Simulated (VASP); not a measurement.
# Lattice of NiS2 (Vaesite) across functionals and dispersion corrections, part 3 of 4

How close do the usual functionals, with and without dispersion, come to the cell of NiS2 (Vaesite)? The start is a cell from a database of measured crystal structures.

VASP 6.6.1, plane waves and PAW; the level of theory is named at each step.

Still holding for the runs below: The k-mesh is coarse for a metal.

So far. Step 2 (Relaxation with LDA): It ends with a largest force of 0.002 eV/Å and a pressure of -0.01 GPa. The volume lies -10.6 % from that of the database's start, which holds the thermal and zero-point expansion of its experiment. LDA is known to overbind. The conventional cell has a = 5.480 Å. The moments are lost on the way, which shrinks a magnet's cell; a magnetic solution may have been missed. Step 3 (Relaxation with PBEsol): It ends at 14.03 Å³/atom, -8.5 % from the start, with 0.09 GPa left.

**4. Relaxation with r2SCAN**

This step: r2SCAN, spin-polarised from a ferromagnetic start; plane waves and PAW (Ni, S) (VASP 6.6.1).

r2SCAN adds the kinetic-energy density, costs more than a GGA and is run with LASPH.

INCAR

```
SYSTEM = NiS2
PREC = Accurate
ENCUT = 520
EDIFF = 1E-06
NELM = 100
ISMEAR = -1
SIGMA = 0.05
LREAL = .FALSE.
ALGO = Normal
METAGGA = R2SCAN
LASPH = .TRUE.
NBANDS = 65
ISPIN = 2
MAGMOM = 1 1 1 1 0 0 0 0 0 0 0 0
LMAXMIX = 4
LORBIT = 11
LWAVE = .FALSE.
LCHARG = .FALSE.
KPAR = 8
IBRION = 2
NSW = 60
ISIF = 3
EDIFFG = -0.01
```

POSCAR

```
NiS2
1.0
    5.6873000000      0.0000000000      0.0000000000
    0.0000000000      5.6873000000      0.0000000000
    0.0000000000      0.0000000000      5.6873000000
Ni S
4 8
Direct
    0.0000000000      0.0000000000      0.0000000000
    0.5000000000      0.0000000000      0.5000000000
    0.5000000000      0.5000000000      0.0000000000
    0.0000000000      0.5000000000      0.5000000000
    0.3955000000      0.3955000000      0.3955000000
    0.1045000000      0.6045000000      0.8955000000
    0.8955000000      0.1045000000      0.6045000000
    0.6045000000      0.8955000000      0.1045000000
    0.6045000000      0.6045000000      0.6045000000
    0.8955000000      0.3955000000      0.1045000000
    0.1045000000      0.8955000000      0.3955000000
    0.3955000000      0.1045000000      0.8955000000
```

KPOINTS

```
Automatic mesh
0
Gamma
4 4 4
0 0 0
```

Potentials, in the order of the species: Ni and S (PBE family, release 64).

Launch:

```
> mpirun -np 8 vasp_std
```

The log of the run:

```text
[banner, memory and clock lines left out]
running    8 mpi-ranks, on    1 nodes
[...]
[... a notice as in an earlier step ...]

 [... a notice as in an earlier step ...]

 LDA part: xc-table for (None), standard interpolation
 POSCAR, INCAR and KPOINTS ok, starting setup
[...]
entering main loop
       N       E                     dE             d eps       ncg     rms          rms(c)
DAV:   1     0.728427537429E+03    0.72843E+03   -0.37385E+04  2860   0.147E+03
DAV:   2    -0.220312491199E+02   -0.75046E+03   -0.70357E+03  2885   0.370E+02
DAV:   3    -0.130128680071E+03   -0.10810E+03   -0.10155E+03  3376   0.145E+02
DAV:   4    -0.136605590245E+03   -0.64769E+01   -0.63493E+01  3464   0.350E+01
[...]
DAV:  20    -0.116709371565E+03   -0.29192E-05   -0.59382E-07  1898   0.139E-02    0.205E-03
DAV:  21    -0.116709370245E+03    0.13208E-05   -0.41756E-07  1837   0.369E-03    0.140E-03
DAV:  22    -0.116709369827E+03    0.41777E-06   -0.11378E-07  1811   0.273E-03
[...]
DAV:  10    -0.116710228536E+03    0.22506E-06   -0.17729E-06  2086   0.893E-03
   2 F= -.11671023E+03 E0= -.11669617E+03  d E =-.858709E-03  mag=     7.6303
 trial-energy change:   -0.000859  1 .order   -0.000880   -0.009633    0.007874
 step:   0.5485(harm=  0.5502)  dis= 0.00190  next Energy=  -116.712008 (dE=-0.264E-02)
[...]
N       E                     dE             d eps       ncg     rms          rms(c)
DAV:   1    -0.116717318966E+03   -0.70902E-02   -0.14178E-01  3554   0.297E+00    0.825E-01
DAV:   2    -0.116716448090E+03    0.87088E-03   -0.57523E-02  3467   0.366E+00    0.974E-01
DAV:   3    -0.116712169214E+03    0.42789E-02   -0.11930E-02  3586   0.196E+00    0.311E-01
DAV:   4    -0.116712069097E+03    0.10012E-03   -0.24883E-03  4201   0.391E-01    0.162E-01
[...]
DAV:   9    -0.116711991995E+03   -0.23090E-05   -0.50796E-07  1679   0.130E-02    0.377E-03
DAV:  10    -0.116711993001E+03   -0.10064E-05   -0.42081E-07  1591   0.422E-03    0.138E-03
DAV:  11    -0.116711993027E+03   -0.25526E-07   -0.10131E-07  1511   0.162E-03
   3 F= -.11671199E+03 E0= -.11669769E+03  d E =-.262320E-02  mag=     7.6211
[...]
reached required accuracy - stopping structural energy minimisation
```

The job ended after 4.6 min (8 MPI ranks of Intel Xeon 6975P-C (Granite Rapids), shared host; peak memory 3.9 GiB; 34 min of CPU time).

From OUTCAR (step 4):

```text
  Total       -0.0549768     -0.0549768     -0.0549768     -0.0000000      0.0000000      0.0000000
  in kB       -0.4770754     -0.4770754     -0.4770754     -0.0000000      0.0000000      0.0000000
  external PRESSURE =      -0.4770754 kB  Pullay stress =       0.0000000 kB

 POSITION                                       TOTAL-FORCE (eV/Angst)
 -----------------------------------------------------------------------------------
      0.00000      0.00000      0.00000        -0.000000      0.000000     -0.000000
      2.84711     -0.00000      2.84711        -0.000000      0.000000     -0.000000
      2.84711      2.84711      0.00000        -0.000000     -0.000000     -0.000000
      0.00000      2.84711      2.84711        -0.000000     -0.000000     -0.000000
      2.25016      2.25016      2.25016        -0.003644     -0.003644     -0.003644
      0.59695      3.44406      5.09727         0.003644      0.003644     -0.003644
      5.09727      0.59695      3.44406        -0.003644      0.003644      0.003644
      3.44406      5.09727      0.59695         0.003644     -0.003644      0.003644
      3.44406      3.44406      3.44406         0.003644      0.003644      0.003644
      5.09727      2.25016      0.59695        -0.003644     -0.003644      0.003644
      0.59695      5.09727      2.25016         0.003644     -0.003644     -0.003644
      2.25016      0.59695      5.09727        -0.003644      0.003644     -0.003644
 -----------------------------------------------------------------------------------
    total drift:                                0.000000     -0.000000     -0.000000

  FREE ENERGIE OF THE ION-ELECTRON SYSTEM (eV)
  ---------------------------------------------------
  free  energy   TOTEN  =      -116.7119930268 eV

  energy  without entropy=     -116.6833785926  energy(sigma->0) =     -116.69768581

 magnetization (x)
# of ion       s       p       d       tot
------------------------------------------
    1        0.001  -0.001   1.352   1.352
    2        0.001  -0.001   1.352   1.352
    3        0.001  -0.001   1.352   1.352
    4        0.001  -0.001   1.352   1.352
    5        0.027   0.169   0.000   0.197
    6        0.027   0.169   0.000   0.197
    7        0.027   0.169   0.000   0.197
    8        0.027   0.169   0.000   0.197
    9        0.027   0.169   0.000   0.197
   10        0.027   0.169   0.000   0.197
   11        0.027   0.169   0.000   0.197
   12        0.027   0.169   0.000   0.197
--------------------------------------------------
tot          0.221   1.352   5.408   6.981

[... 2 parts as in an earlier step ...]

[... 2 further parts left out ...]
[key lines of the parts left out:]
E-fermi :   7.7671
```

The magnetic state follows from one typed start and may not be the lowest. Experiment finds antiferromagnetic order in this phase (below 38 K, arxiv:1508.05020), so this ferromagnetic run describes another state.

The steps of the relaxation:

| step | energy less that of the first step (eV) | largest force (eV/Å) | pressure (GPa) | volume (Å³) |
| --- | --- | --- | --- | --- |
| 1 | 0.0000 | 0.1243 | 0.48 | 183.96 |
| 2 | -0.0009 | 0.0868 | -0.48 | 185.19 |
| 3 | -0.0026 | 0.0063 | -0.05 | 184.63 |

| conventional cell, symmetrised | before | after | change |
| --- | --- | --- | --- |
| a (Å) | 5.687 | 5.694 | +0.1 % |
| b (Å) | 5.687 | 5.694 | +0.1 % |
| c (Å) | 5.687 | 5.694 | +0.1 % |
| volume (Å³/atom) | 15.33 | 15.39 | +0.4 % |

Final coordinates:

```xyz
12
Lattice="5.6942 0.0000 0.0000 0.0000 5.6942 0.0000 0.0000 0.0000 5.6942" Properties=species:S:1:pos:R:3 pbc="T T T"
Ni    0.0000    0.0000    0.0000
Ni    2.8471    0.0000    2.8471
Ni    2.8471    2.8471    0.0000
Ni    0.0000    2.8471    2.8471
S     2.2502    2.2502    2.2502
S     0.5970    3.4441    5.0973
S     5.0973    0.5970    3.4441
S     3.4441    5.0973    0.5970
S     3.4441    3.4441    3.4441
S     5.0973    2.2502    0.5970
S     0.5970    5.0973    2.2502
S     2.2502    0.5970    5.0973
```

Spin moment in the PAW sphere by atom:

| atom | spin moment in the PAW sphere (μB) |
| --- | --- |
| Ni1 | 1.35 |
| Ni2 | 1.35 |
| Ni3 | 1.35 |
| Ni4 | 1.35 |
| S5 | 0.20 |
| S6 | 0.20 |
| S7 | 0.20 |
| S8 | 0.20 |
| S9 | 0.20 |
| S10 | 0.20 |
| S11 | 0.20 |
| S12 | 0.20 |

It ends at 15.39 Å³/atom, +0.4 % from the start, with -0.05 GPa left. The conventional cell has a = 5.694 Å. The largest moment is 1.35 μB.

**5. Relaxation with r2SCAN + rVV10**

This step: r2SCAN with rVV10, spin-polarised from a ferromagnetic start; plane waves and PAW (Ni, S) (VASP 6.6.1).

LUSE_VDW switches on a nonlocal correlation term for dispersion.

INCAR, as its differences from that of step 4:

```diff
@@ -10,2 +10,6 @@
 METAGGA = R2SCAN
+LUSE_VDW = .TRUE.
+IVDW_NL = 2
+BPARAM = 11.95
+CPARAM = 0.0093
 LASPH = .TRUE.
```

POSCAR is that of step 4.

KPOINTS is that of step 4.

Launch:

```
> mpirun -np 8 vasp_std
```

The log of the run:

```text
[banner, memory and clock lines left out]
running    8 mpi-ranks, on    1 nodes
[...]
[... a notice as in an earlier step ...]

|                                                                             |
|               ----> ADVICE to this user running VASP <----                  |
|                                                                             |
|     You have switched on vdW-DFT.                                           |
|     This routine was written and supplied by Jiri Klimes. We recommend      |
|     that you carefully read and cite the following publications:            |
|       J. Klimes, D.R. Bowler, A. Michelides                                 |
|          J. Phys.: Cond Matt. 22 022201 (2010)                              |
|       J. Klimes, D.R. Bowler, A. Michelides                                 |
|          Phys. Rev. B. 83, 195131 (2011)                                    |
|     and references therein.                                                 |
[...]
Total rVV10 correction in eV:      1.8080803    96.5910740
Total rVV10 correction in eV:      1.8080803    96.5910740
Total rVV10 correction in eV:      1.8080803    96.5910740
Total rVV10 correction in eV:      1.8080816    96.5910740
Total rVV10 correction in eV:      1.8080816    96.5910740
Total rVV10 correction in eV:      1.8080816    96.5910740
Total rVV10 correction in eV:      1.8080816    96.5910740
Total rVV10 correction in eV:      1.8080816    96.5910740
Total rVV10 correction in eV:      1.8080816    96.5910740
Total rVV10 correction in eV:      1.8080816    96.5910740
Total rVV10 correction in eV:      1.8080816    96.5910740
   1 F= -.11489827E+03 E0= -.11488361E+03  d E =-.114898E+03  mag=     7.6066
[... from here on, the cycles between the ionic steps are left out ...]
   2 F= -.11490760E+03 E0= -.11489296E+03  d E =-.932633E-02  mag=     7.5933
   3 F= -.11490561E+03 E0= -.11489095E+03  d E =-.733131E-02  mag=     7.5857
   4 F= -.11490755E+03 E0= -.11489290E+03  d E =-.927345E-02  mag=     7.5912
   5 F= -.11490760E+03 E0= -.11489295E+03  d E =-.933012E-02  mag=     7.5918
   6 F= -.11490762E+03 E0= -.11489297E+03  d E =-.934755E-02  mag=     7.5923
   7 F= -.11490762E+03 E0= -.11489297E+03  d E =-.934682E-02  mag=     7.5926
[...]
reached required accuracy - stopping structural energy minimisation
```

The job ended after 13 min (8 MPI ranks; peak memory 6.4 GiB).

OUTCAR, selected parts (step 5):

```text
  Total       -0.0890001     -0.0890001     -0.0890001      0.0000000      0.0000000      0.0000000
  in kB       -0.7823207     -0.7823207     -0.7823207      0.0000000      0.0000000      0.0000000
  external PRESSURE =      -0.7823207 kB  Pullay stress =       0.0000000 kB

 POSITION                                       TOTAL-FORCE (eV/Angst)
 -----------------------------------------------------------------------------------
      0.00000      0.00000      0.00000         0.000000     -0.000000     -0.000000
      2.83493      0.00000      2.83493         0.000000     -0.000000     -0.000000
      2.83493      2.83493      0.00000         0.000000     -0.000000     -0.000000
     -0.00000      2.83493      2.83493         0.000000     -0.000000     -0.000000
      2.23750      2.23750      2.23750         0.004978      0.004978      0.004978
      0.59743      3.43236      5.07243        -0.004978     -0.004978      0.004978
      5.07243      0.59743      3.43236         0.004978     -0.004978     -0.004978
      3.43236      5.07243      0.59743        -0.004978      0.004978     -0.004978
      3.43236      3.43236      3.43236        -0.004978     -0.004978     -0.004978
      5.07243      2.23750      0.59743         0.004978      0.004978     -0.004978
      0.59743      5.07243      2.23750        -0.004978      0.004978      0.004978
      2.23750      0.59743      5.07243         0.004978     -0.004978      0.004978
 -----------------------------------------------------------------------------------
    total drift:                                0.000000      0.000000     -0.000000

  FREE ENERGIE OF THE ION-ELECTRON SYSTEM (eV)
  ---------------------------------------------------
  free  energy   TOTEN  =      -114.9076215383 eV

  energy  without entropy=     -114.8783135980  energy(sigma->0) =     -114.89296757

 magnetization (x)
# of ion       s       p       d       tot
------------------------------------------
    1        0.000  -0.001   1.340   1.340
    2        0.000  -0.001   1.340   1.340
    3        0.000  -0.001   1.340   1.340
    4        0.000  -0.001   1.340   1.340
    5        0.028   0.170   0.000   0.198
    6        0.028   0.170   0.000   0.198
    7        0.028   0.170   0.000   0.198
    8        0.028   0.170   0.000   0.198
    9        0.028   0.170   0.000   0.198
   10        0.028   0.170   0.000   0.198
   11        0.028   0.170   0.000   0.198
   12        0.028   0.170   0.000   0.198
--------------------------------------------------
tot          0.225   1.356   5.362   6.942

[... 2 parts as in an earlier step ...]

[... 2 further parts left out ...]
[key lines of the parts left out:]
E-fermi :   7.9294
```

Relaxation path:

| step | energy less that of the first step (eV) | largest force (eV/Å) | pressure (GPa) | volume (Å³) |
| --- | --- | --- | --- | --- |
| 1 | 0.0000 | 0.1720 | -0.64 | 183.96 |
| 2 | -0.0093 | 0.0022 | -0.29 | 182.32 |
| 3 | -0.0073 | 0.0918 | 0.20 | 181.46 |
| 4 | -0.0093 | 0.0261 | -0.02 | 182.10 |
| 5 | -0.0093 | 0.0179 | -0.05 | 182.18 |
| 6 | -0.0093 | 0.0123 | -0.07 | 182.24 |
| 7 | -0.0093 | 0.0086 | -0.08 | 182.27 |

| conventional cell, symmetrised | before | after | change |
| --- | --- | --- | --- |
| a (Å) | 5.687 | 5.670 | -0.3 % |
| b (Å) | 5.687 | 5.670 | -0.3 % |
| c (Å) | 5.687 | 5.670 | -0.3 % |
| volume (Å³/atom) | 15.33 | 15.19 | -0.9 % |

The relaxed structure:

```
Ni S
1.0
     5.66986    0.00000    0.00000
     0.00000    5.66986    0.00000
     0.00000    0.00000    5.66986
Ni S
4 8
Direct
  0.00000 0.00000 0.00000
  0.50000 0.00000 0.50000
  0.50000 0.50000 0.00000
  0.00000 0.50000 0.50000
  0.39463 0.39463 0.39463
  0.10537 0.60537 0.89463
  0.89463 0.10537 0.60537
  0.60537 0.89463 0.10537
  0.60537 0.60537 0.60537
  0.89463 0.39463 0.10537
  0.10537 0.89463 0.39463
  0.39463 0.10537 0.89463
```

It ends at 15.19 Å³/atom, -0.9 % from the start, with -0.08 GPa left. The conventional cell has a = 5.670 Å. The largest moment is 1.34 μB. Against plain r2SCAN, the dispersion term moves a by -0.4 %.

(Continued in part 4 of 4.)

[Lines on the potential files, build, host, timing and source positions are cut from VASP's logs without a mark.]

[Logs are printed without paths, hosts, clocks, repeated set-up lines and the standing remarks that a program may print on its own settings, such as how far it seeks lower states.]

[Hosts, paths, dates, database ids (printed as entryN), source tags and the programs' standing remarks are cut or masked in the printed files.]

[A measured line is paired with the nearest computed mode of its activity, which favours agreement.]

[In band tables of VASP the shares of atoms and orbitals are scaled to a sum of 1 inside the atoms' spheres.]
